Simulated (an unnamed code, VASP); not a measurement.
# Cross-check of Al36N37 (start site: N_i (6-fold void)) between VASP and the unnamed code, part 2 of 2

One calculation is typed for both programs; each brings its own data sets. How far apart do they land? Of the first pair: The structure shown is the start of the unnamed-code relaxation below; VASP solves that cell, so the two are compared at the walk's first step.

VASP 6.6.1 and the unnamed code.

So far: Set-up; the unnamed code: relaxation, PBEsol.

## Step 3: VASP: single point, PBEsol, start cell, pair 1

Level of this step: PBEsol, spin-polarised from a ferromagnetic start; plane waves and PAW (Al, N) (VASP).

The same cell, functional and mesh now go to VASP, with its own data sets.

Lines of VASP's logs that name or quote its potential files are left out.

File INCAR:

```
SYSTEM = Al36N37
PREC = Accurate
ENCUT = 520
EDIFF = 1E-06
NELM = 200
ISMEAR = 0
SIGMA = 0.01
LREAL = Auto
ALGO = Normal
GGA = PS
NELECT = 295
NBANDS = 200
ISPIN = 2
MAGMOM = -0 -0 -0 -0 0 0 0 0 -0 -0 0 0 -0 -0 0 0 -0 -0 0 0 0 0 0 0 0 0 0 0 0.01 0 0 0 -0 -0 0 0 -0 0.01 0 -0 0 0 0 0 -0 -0 0 0 0 -0 0 0 -0 0.03 0 -0 0 0 0.03 0 0 0 0 0 0.01 0.21 0 -0 -0 0.03 0 -0 0.4
LORBIT = 11
LWAVE = .FALSE.
LCHARG = .FALSE.
ISIF = 2
ISYM = 0
NUPDOWN = 1
LASPH = .TRUE.
GGA_COMPAT = .FALSE.
NCORE = 2
```

File POSCAR:

```
Al36N37
1.0
    9.3449670082      0.0000000862      0.0000000000
   -4.6724835787      8.0929787835      0.0000000000
    0.0000000000      0.0000000000      9.9778324024
Al N
36 37
Direct
    0.2231891754      0.1125002308      0.2457998793
    0.1132525913      0.2223810340      0.5060429757
    0.2248636780      0.1108255693      0.7493640601
    0.1119157073      0.2236539893      0.0000729214
    0.2079891927      0.4368054182      0.2583438863
    0.1132621863      0.5569882377      0.5059674082
    0.2280768007      0.4470723422      0.7539112401
    0.1119540845      0.5544032810      0.0002272635
    0.2229263185      0.7766231877      0.2458451797
    0.1108884510      0.8885728213      0.4931074006
    0.2247791362      0.7800889079      0.7493924230
    0.1119960397      0.8891053817      0.9978973988
    0.5591463304      0.1127471079      0.2458314493
    0.4471348326      0.2247860782      0.4930634031
    0.5556168311      0.1109514773      0.7494381243
    0.4465975235      0.2236564570      0.9979403941
    0.5677421398      0.4658007950      0.2364323136
    0.4455011345      0.5559722918      0.4914990353
    0.5570334008      0.4443512146      0.7441205365
    0.4643521530      0.5652817192      0.0130727389
    0.5670403224      0.7684889727      0.2368587590
    0.4469085186      0.8888179685      0.4933826107
    0.5569202415      0.7786634712      0.7442191551
    0.4464538479      0.8891632060      0.9979489130
    0.8987254840      0.1276218498      0.2583449888
    0.7787446696      0.2224729585      0.5060162164
    0.8885893079      0.1075973318      0.7539196588
    0.7812625314      0.2237826122      0.0002216511
    0.8987611329      0.4370354868      0.2584213581
    0.7798546040      0.5559070465      0.4915794135
    0.8887219617      0.4470272344      0.7538295590
    0.7706824558      0.5651181173      0.0127294780
    0.8699159952      0.7680307945      0.2364432379
    0.7796623616      0.8901889064      0.4914289800
    0.8912220939      0.7786831143      0.7440776414
    0.7703205510      0.8713246534      0.0130691309
    0.2228921493      0.1127986376      0.4377897748
    0.1121349745      0.2233777004      0.1909052912
    0.2240122691      0.1116700049      0.9395510590
    0.1134865018      0.2221699869      0.6950216961
    0.2168224839      0.4416246572      0.4484414870
    0.1123218871      0.5542772458      0.1909782529
    0.2281383484      0.4474751605      0.9425517107
    0.1135939763      0.5568629439      0.6949583557
    0.2227719857      0.7768001312      0.4378673467
    0.1099118898      0.8877246787      0.1883795923
    0.2238853195      0.7790223043      0.9395719052
    0.1152267918      0.8904077451      0.6839643847
    0.5589473546      0.1129141663      0.4378576252
    0.4479943290      0.2257660634      0.1884090576
    0.5566514060      0.1116832227      0.9396039763
    0.4452997413      0.2204635659      0.6839830260
    0.5576126546      0.4461956529      0.4357947523
    0.4129365553      0.5398205137      0.2078578710
    0.5520198397      0.4351106121      0.9288793023
    0.4459486325      0.5557188622      0.6839925472
    0.5571489200      0.7784278349      0.4363490811
    0.4475815624      0.8880489068      0.1883463185
    0.5521063578      0.7833670546      0.9292507256
    0.4452510775      0.8904749604      0.6842890043
    0.8940403368      0.1188645057      0.4484726561
    0.7814030044      0.2234666593      0.1909609145
    0.8880729154      0.1074700610      0.9425733587
    0.7788590870      0.2221825833      0.6950169857
    0.8938506514      0.4418913009      0.4484640370
    0.7965077939      0.5393677715      0.2069395352
    0.8883923671      0.4474017565      0.9424555976
    0.7800308852      0.5557055138      0.6839240954
    0.8895424778      0.7781504304      0.4358397520
    0.7955972054      0.9226094781      0.2080514000
    0.9005103980      0.7837812371      0.9288208727
    0.7798514131      0.8897291251      0.6839966563
    0.6687791404      0.6670381928      0.1097097000
```

File KPOINTS:

```
Points of the shifted mesh
1
Reciprocal
 0.2500000000  0.2500000000  0.2500000000 1
```

Potentials, in the order of the species: Al and N (PBE family, release 64).

Started as:

```bash
mpirun -np 8 vasp_std
```

Numbers of over 12 decimals in the logs are rounded to 6 here.

Output:

```text
[banner, memory and clock lines left out]
running    8 mpi-ranks, on    1 nodes
[...]
|                                                                             |
|               ----> ADVICE to this user running VASP <----                  |
|                                                                             |
|     You enforced a specific xc type in the INCAR file but a different       |
|     [... a line on the potential file left out ...]
|     I HOPE YOU KNOW WHAT YOU ARE DOING!                                     |
|                                                                             |

 LDA part: xc-table for (Slater+PW92), standard interpolation
 POSCAR, INCAR and KPOINTS ok, starting setup
[...]
entering main loop
       N       E                     dE             d eps       ncg     rms          rms(c)
DAV:   1     0.125997865325E+04    0.12600E+04   -0.13762E+05   800   0.134E+03
DAV:   2    -0.497916475640E+03   -0.17579E+04   -0.16919E+04  1000   0.273E+02
DAV:   3    -0.629713732513E+03   -0.13180E+03   -0.13054E+03   960   0.786E+01
DAV:   4    -0.631741930860E+03   -0.20282E+01   -0.20219E+01   960   0.105E+01
DAV:   5    -0.631781543849E+03   -0.39613E-01   -0.39575E-01   960   0.141E+00BRMIX: very serious problems
 the old and the new charge density differ
 old charge density:   293.00000 new  295.00000
    0.502E+01
DAV:   6    -0.550886692466E+03    0.80895E+02   -0.32041E+02   928   0.330E+01    0.184E+01
DAV:   7    -0.550240959177E+03    0.64573E+00   -0.10352E+01   928   0.671E+00    0.121E+01
DAV:   8    -0.549599588952E+03    0.64137E+00   -0.11828E+00   944   0.291E+00    0.250E+00
DAV:   9    -0.549536971079E+03    0.62618E-01   -0.29196E-01   976   0.156E+00    0.120E+00
[...]
DAV:  16    -0.549552009321E+03   -0.38992E-06   -0.41887E-05   944   0.184E-02    0.249E-02
DAV:  17    -0.549552008962E+03    0.35924E-06   -0.34425E-05   944   0.119E-02    0.144E-02
DAV:  18    -0.549552009034E+03   -0.71543E-07   -0.55513E-06   816   0.682E-03
   1 F= -.54955201E+03 E0= -.54955201E+03  d E =-.903949E-30  mag=     1.0000
```

From OUTCAR (step 3):

```text
  FREE ENERGIE OF THE ION-ELECTRON SYSTEM (eV)
  ---------------------------------------------------
  free  energy   TOTEN  =      -549.5520090335 eV

  energy  without entropy=     -549.5520090335  energy(sigma->0) =     -549.55200903

 magnetization (x)
# of ion       s       p       d       tot
------------------------------------------
    1       -0.000  -0.000   0.000  -0.000
    2       -0.000   0.000   0.000   0.000
    3       -0.000  -0.000   0.000  -0.000
    4       -0.000  -0.000   0.000  -0.000
    5        0.000   0.007   0.000   0.007
    6        0.000   0.000   0.000   0.000
    7        0.000   0.000   0.000   0.000
    8       -0.000  -0.000   0.000  -0.000
    9       -0.000  -0.000   0.000  -0.000
   10        0.000   0.000   0.000   0.000
   11       -0.000   0.000   0.000   0.000
   12       -0.000   0.000   0.000   0.000
   13       -0.000  -0.000   0.000  -0.000
[...]
--------------------------------------------------
tot          0.018   0.732   0.000   0.749
```

The run ends at a pressure of 6.50 GPa, with forces up to 2.1 eV/Å.

## Step 4: Differences

Known differences besides the potentials themselves: VASP starts from the moments at which the unnamed code ended; fixed occupations in the unnamed code, narrow Gaussian smearing in VASP; the cutoff is 420 eV in the unnamed code and 520 eV in VASP (PREC = Accurate, projectors in real space); the unnamed code makes its cores anew for this functional, VASP keeps those of its PBE data sets. Total energies have different zeros and are not compared.

Forces on 7 of the 73 atoms, those with the largest forces and the largest differences (eV/Å; atoms numbered as in POSCAR):

```
atom         unnamed x, y, z            VASP x, y, z
Al20  -0.925, -0.779, -1.056  -0.930, -0.780, -1.058
Al21    -1.360, 0.774, 1.409    -1.362, 0.777, 1.412
Al32   1.285, -0.744, -1.470   1.288, -0.745, -1.470
Al36    0.199, 1.193, -1.050    0.198, 1.199, -1.055
 N54    1.137, 0.723, -0.829    1.154, 0.734, -0.839
 N66   -1.406, 0.809, -0.899   -1.422, 0.818, -0.910
 N70  -0.045, -1.326, -0.835  -0.046, -1.347, -0.846
```

The forces differ by 3.9 meV/Å r.m.s., which is 1.0 % of the r.m.s. force of 0.397 eV/Å (both taken over all components). Moments aren't recorded for both runs of this pair, so they may hold unlike magnetic states. The cell carries a charge of -2 e against a uniform background, so its pressure also hangs on how the neutralising background is counted, and in a defect's cell a gap may be the spacing between its levels.

## Step 5: unnamed code: relaxation, PBEsol

This run makes the geometry at which the two programs are then compared.

The structure compared here is the end of the unnamed-code relaxation.

This is the run of step 2 again, met here at its other cell.

## Step 6: VASP: single point, PBEsol, relaxed atoms in a fixed cell, pair 2

The same cell, functional and mesh now go to VASP, with its own data sets.

INCAR is that of step 3.

File POSCAR:

```
Al36N37
1.0
    9.3449670082      0.0000000862      0.0000000000
   -4.6724835787      8.0929787835      0.0000000000
    0.0000000000      0.0000000000      9.9778324024
Al N
36 37
Direct
    0.2225244594      0.1131677994      0.2462847627
    0.1127998039      0.2228678360      0.5041826002
    0.2248876423      0.1108333284      0.7487309206
    0.1126228397      0.2229812125      0.9994508148
    0.2104652107      0.4400796494      0.2561277319
    0.1131303875      0.5573947385      0.5043265278
    0.2274657112      0.4461274453      0.7531237230
    0.1137197236      0.5543014591      0.9996964252
    0.2201620070      0.7778266162      0.2468929212
    0.1104971364      0.8893132946      0.4937568598
    0.2245940693      0.7793727652      0.7495898630
    0.1132647892      0.8888700425      0.9976624583
    0.5578748539      0.1155186487      0.2468738905
    0.4463892673      0.2252135836      0.4937254348
    0.5563235552      0.1110951361      0.7496056324
    0.4467729081      0.2223606265      0.9976674529
    0.5641020238      0.4639473688      0.2390460523
    0.4451260732      0.5569278106      0.4947588181
    0.5570711885      0.4434936509      0.7439004149
    0.4620551717      0.5598489209      0.0112641810
    0.5588227612      0.7768246185      0.2458042515
    0.4454469827      0.8902435080      0.4968661862
    0.5579786179      0.7777010820      0.7484047000
    0.4472462286      0.8883999608      0.9996986028
    0.8955353284      0.1252028123      0.2561474246
    0.7783022882      0.2226012801      0.5043249575
    0.8895583046      0.1082383606      0.7531110732
    0.7813750898      0.2219570271      0.9996831322
    0.8984344822      0.4373375212      0.2561667450
    0.7792854335      0.5564308482      0.4928508935
    0.8899351583      0.4457779883      0.7511468635
    0.7759976404      0.5596266141      0.0030789919
    0.8717871713      0.7716438502      0.2391138311
    0.7787350184      0.8905615497      0.4947405910
    0.8921727765      0.7786433424      0.7439041546
    0.7757419086      0.8735308148      0.0113247645
    0.2225992600      0.1130985862      0.4377305101
    0.1115678190      0.2240456624      0.1909042116
    0.2245001029      0.1111418697      0.9391612034
    0.1135536438      0.2221576677      0.6934947148
    0.2183833897      0.4430245383      0.4461815689
    0.1117673367      0.5557317637      0.1904228406
    0.2291230124      0.4465755366      0.9421392680
    0.1141486020      0.5564991874      0.6934712542
    0.2222264313      0.7777823654      0.4386049313
    0.1074798205      0.8887152845      0.1883787508
    0.2252863121      0.7783828554      0.9399412924
    0.1153099254      0.8901257737      0.6842955744
    0.5579179834      0.1134558926      0.4385914941
    0.4469830129      0.2282095353      0.1883735212
    0.5572907770      0.1103552115      0.9399530615
    0.4456009849      0.2203672901      0.6842845626
    0.5570397387      0.4477618638      0.4354612185
    0.4172418574      0.5501324234      0.2023060860
    0.5537607363      0.4349071112      0.9290513316
    0.4466071273      0.5559973040      0.6860969339
    0.5557869952      0.7798397769      0.4393297669
    0.4441640306      0.8914974847      0.1900332173
    0.5560044057      0.7795958891      0.9368645055
    0.4462864049      0.8893852537      0.6879770579
    0.8926129792      0.1172893157      0.4461990478
    0.7799635764      0.2239908809      0.1903904834
    0.8890327280      0.1064870958      0.9421254172
    0.7791853106      0.2215609361      0.6934791577
    0.8926731482      0.4430868295      0.4456891681
    0.7957826973      0.5400673223      0.2008734407
    0.8905292232      0.4451572930      0.9399606290
    0.7803422058      0.5553779589      0.6843307198
    0.8879618734      0.7786843333      0.4354954222
    0.7855282606      0.9183830224      0.2023867865
    0.9006946052      0.7818502991      0.9290651121
    0.7796804561      0.8891071527      0.6860872153
    0.6793177636      0.6562609504      0.1175145741
```

KPOINTS is that of step 3.

Started as:

```bash
mpirun -np 8 vasp_std
```

Output:

```text
[banner, memory and clock lines left out]
running    8 mpi-ranks, on    1 nodes
[...]
[... a notice as in an earlier step ...]

 LDA part: xc-table for (Slater+PW92), standard interpolation
 POSCAR, INCAR and KPOINTS ok, starting setup
[...]
entering main loop
       N       E                     dE             d eps       ncg     rms          rms(c)
DAV:   1     0.125904013223E+04    0.12590E+04   -0.13759E+05   800   0.134E+03
DAV:   2    -0.498879030835E+03   -0.17579E+04   -0.16915E+04  1000   0.273E+02
DAV:   3    -0.630891187631E+03   -0.13201E+03   -0.13090E+03   960   0.786E+01
DAV:   4    -0.632915634770E+03   -0.20244E+01   -0.20183E+01   960   0.105E+01
DAV:   5    -0.632955064531E+03   -0.39430E-01   -0.39393E-01   976   0.141E+00BRMIX: very serious problems
 the old and the new charge density differ
 old charge density:   293.00000 new  295.00000
    0.503E+01
DAV:   6    -0.551596835746E+03    0.81358E+02   -0.32238E+02   928   0.331E+01    0.184E+01
DAV:   7    -0.550978756797E+03    0.61808E+00   -0.11056E+01   928   0.697E+00    0.122E+01
DAV:   8    -0.550297366004E+03    0.68139E+00   -0.11803E+00   952   0.306E+00    0.252E+00
DAV:   9    -0.550259374703E+03    0.37991E-01   -0.25361E-01   960   0.132E+00    0.115E+00
[...]
DAV:  14    -0.550268284989E+03   -0.43863E-04   -0.34009E-04   944   0.426E-02    0.286E-02
DAV:  15    -0.550268284928E+03    0.60059E-07   -0.22319E-05   984   0.122E-02    0.166E-02
DAV:  16    -0.550268285890E+03   -0.96158E-06   -0.64542E-06   936   0.660E-03
   1 F= -.55026829E+03 E0= -.55026829E+03  d E =-.921319E-66  mag=     1.0000
```

Parts of OUTCAR (step 6):

```text
  FREE ENERGIE OF THE ION-ELECTRON SYSTEM (eV)
  ---------------------------------------------------
  free  energy   TOTEN  =      -550.2682858901 eV

  energy  without entropy=     -550.2682858901  energy(sigma->0) =     -550.26828589

 magnetization (x)
# of ion       s       p       d       tot
------------------------------------------
    1       -0.000  -0.000   0.000  -0.000
    2       -0.000  -0.000   0.000  -0.000
    3       -0.000  -0.000   0.000  -0.000
    4       -0.000  -0.000   0.000  -0.000
    5        0.001   0.002   0.000   0.003
    6        0.000   0.000   0.000   0.000
    7        0.000   0.000   0.000   0.000
    8       -0.000   0.000   0.000  -0.000
    9       -0.000  -0.000   0.000  -0.000
   10        0.000  -0.000   0.000  -0.000
   11       -0.000   0.000   0.000   0.000
   12        0.000   0.000   0.000   0.000
   13       -0.000  -0.000   0.000  -0.000
[...]
--------------------------------------------------
tot          0.045   0.701   0.000   0.747
```

The run ends at a pressure of 6.32 GPa, with forces up to 0.025 eV/Å.

## Step 7: Side by side

What differs besides the data sets and the points named for the pairs above, as far as they apply: site moments are counted in spheres of each program's own size. Total energies have different zeros and are not compared.

Compared:

```
                             quantity  unnamed  VASP  difference
total moment, fixed by the input (μB)    1.00  1.00        0.00
                   moment on N73 (μB)    0.40  0.37       +0.03
                   moment on N66 (μB)    0.21  0.22        0.00
```

The largest component of a force difference here is 20 meV/Å. The cell carries a charge of -2 e against a uniform background, so its pressure also hangs on how the neutralising background is counted, and in a defect's cell a gap may be the spacing between its levels.

## Step 8: Summary of results

* r.m.s. force difference (single point, PBEsol, start cell, pair 1): 0.99 % of the r.m.s. force
* difference in moment on N73 (single point, PBEsol, relaxed atoms in a fixed cell, pair 2): 0.032 μB

The r.m.s. force difference is 0.99 % of the r.m.s. force (single point, PBEsol, start cell, pair 1), within the 3 % picked in this series as the mark of a large difference. Such differences can come from data sets, numerical settings and the points named under the comparisons, not from the functional's error against experiment.

[Lines on the potential files, build, host, timing and source positions are cut from VASP's logs without a mark.]

[Logs are printed without paths, hosts, clocks, repeated set-up lines and the standing remarks that a program may print on its own settings, such as how far it seeks lower states.]

[Hosts, paths, dates, database ids (printed as entryN), source tags and the programs' standing remarks are cut or masked in the printed files.]

[VASP runs that did not converge can be left out without a line of their own.]
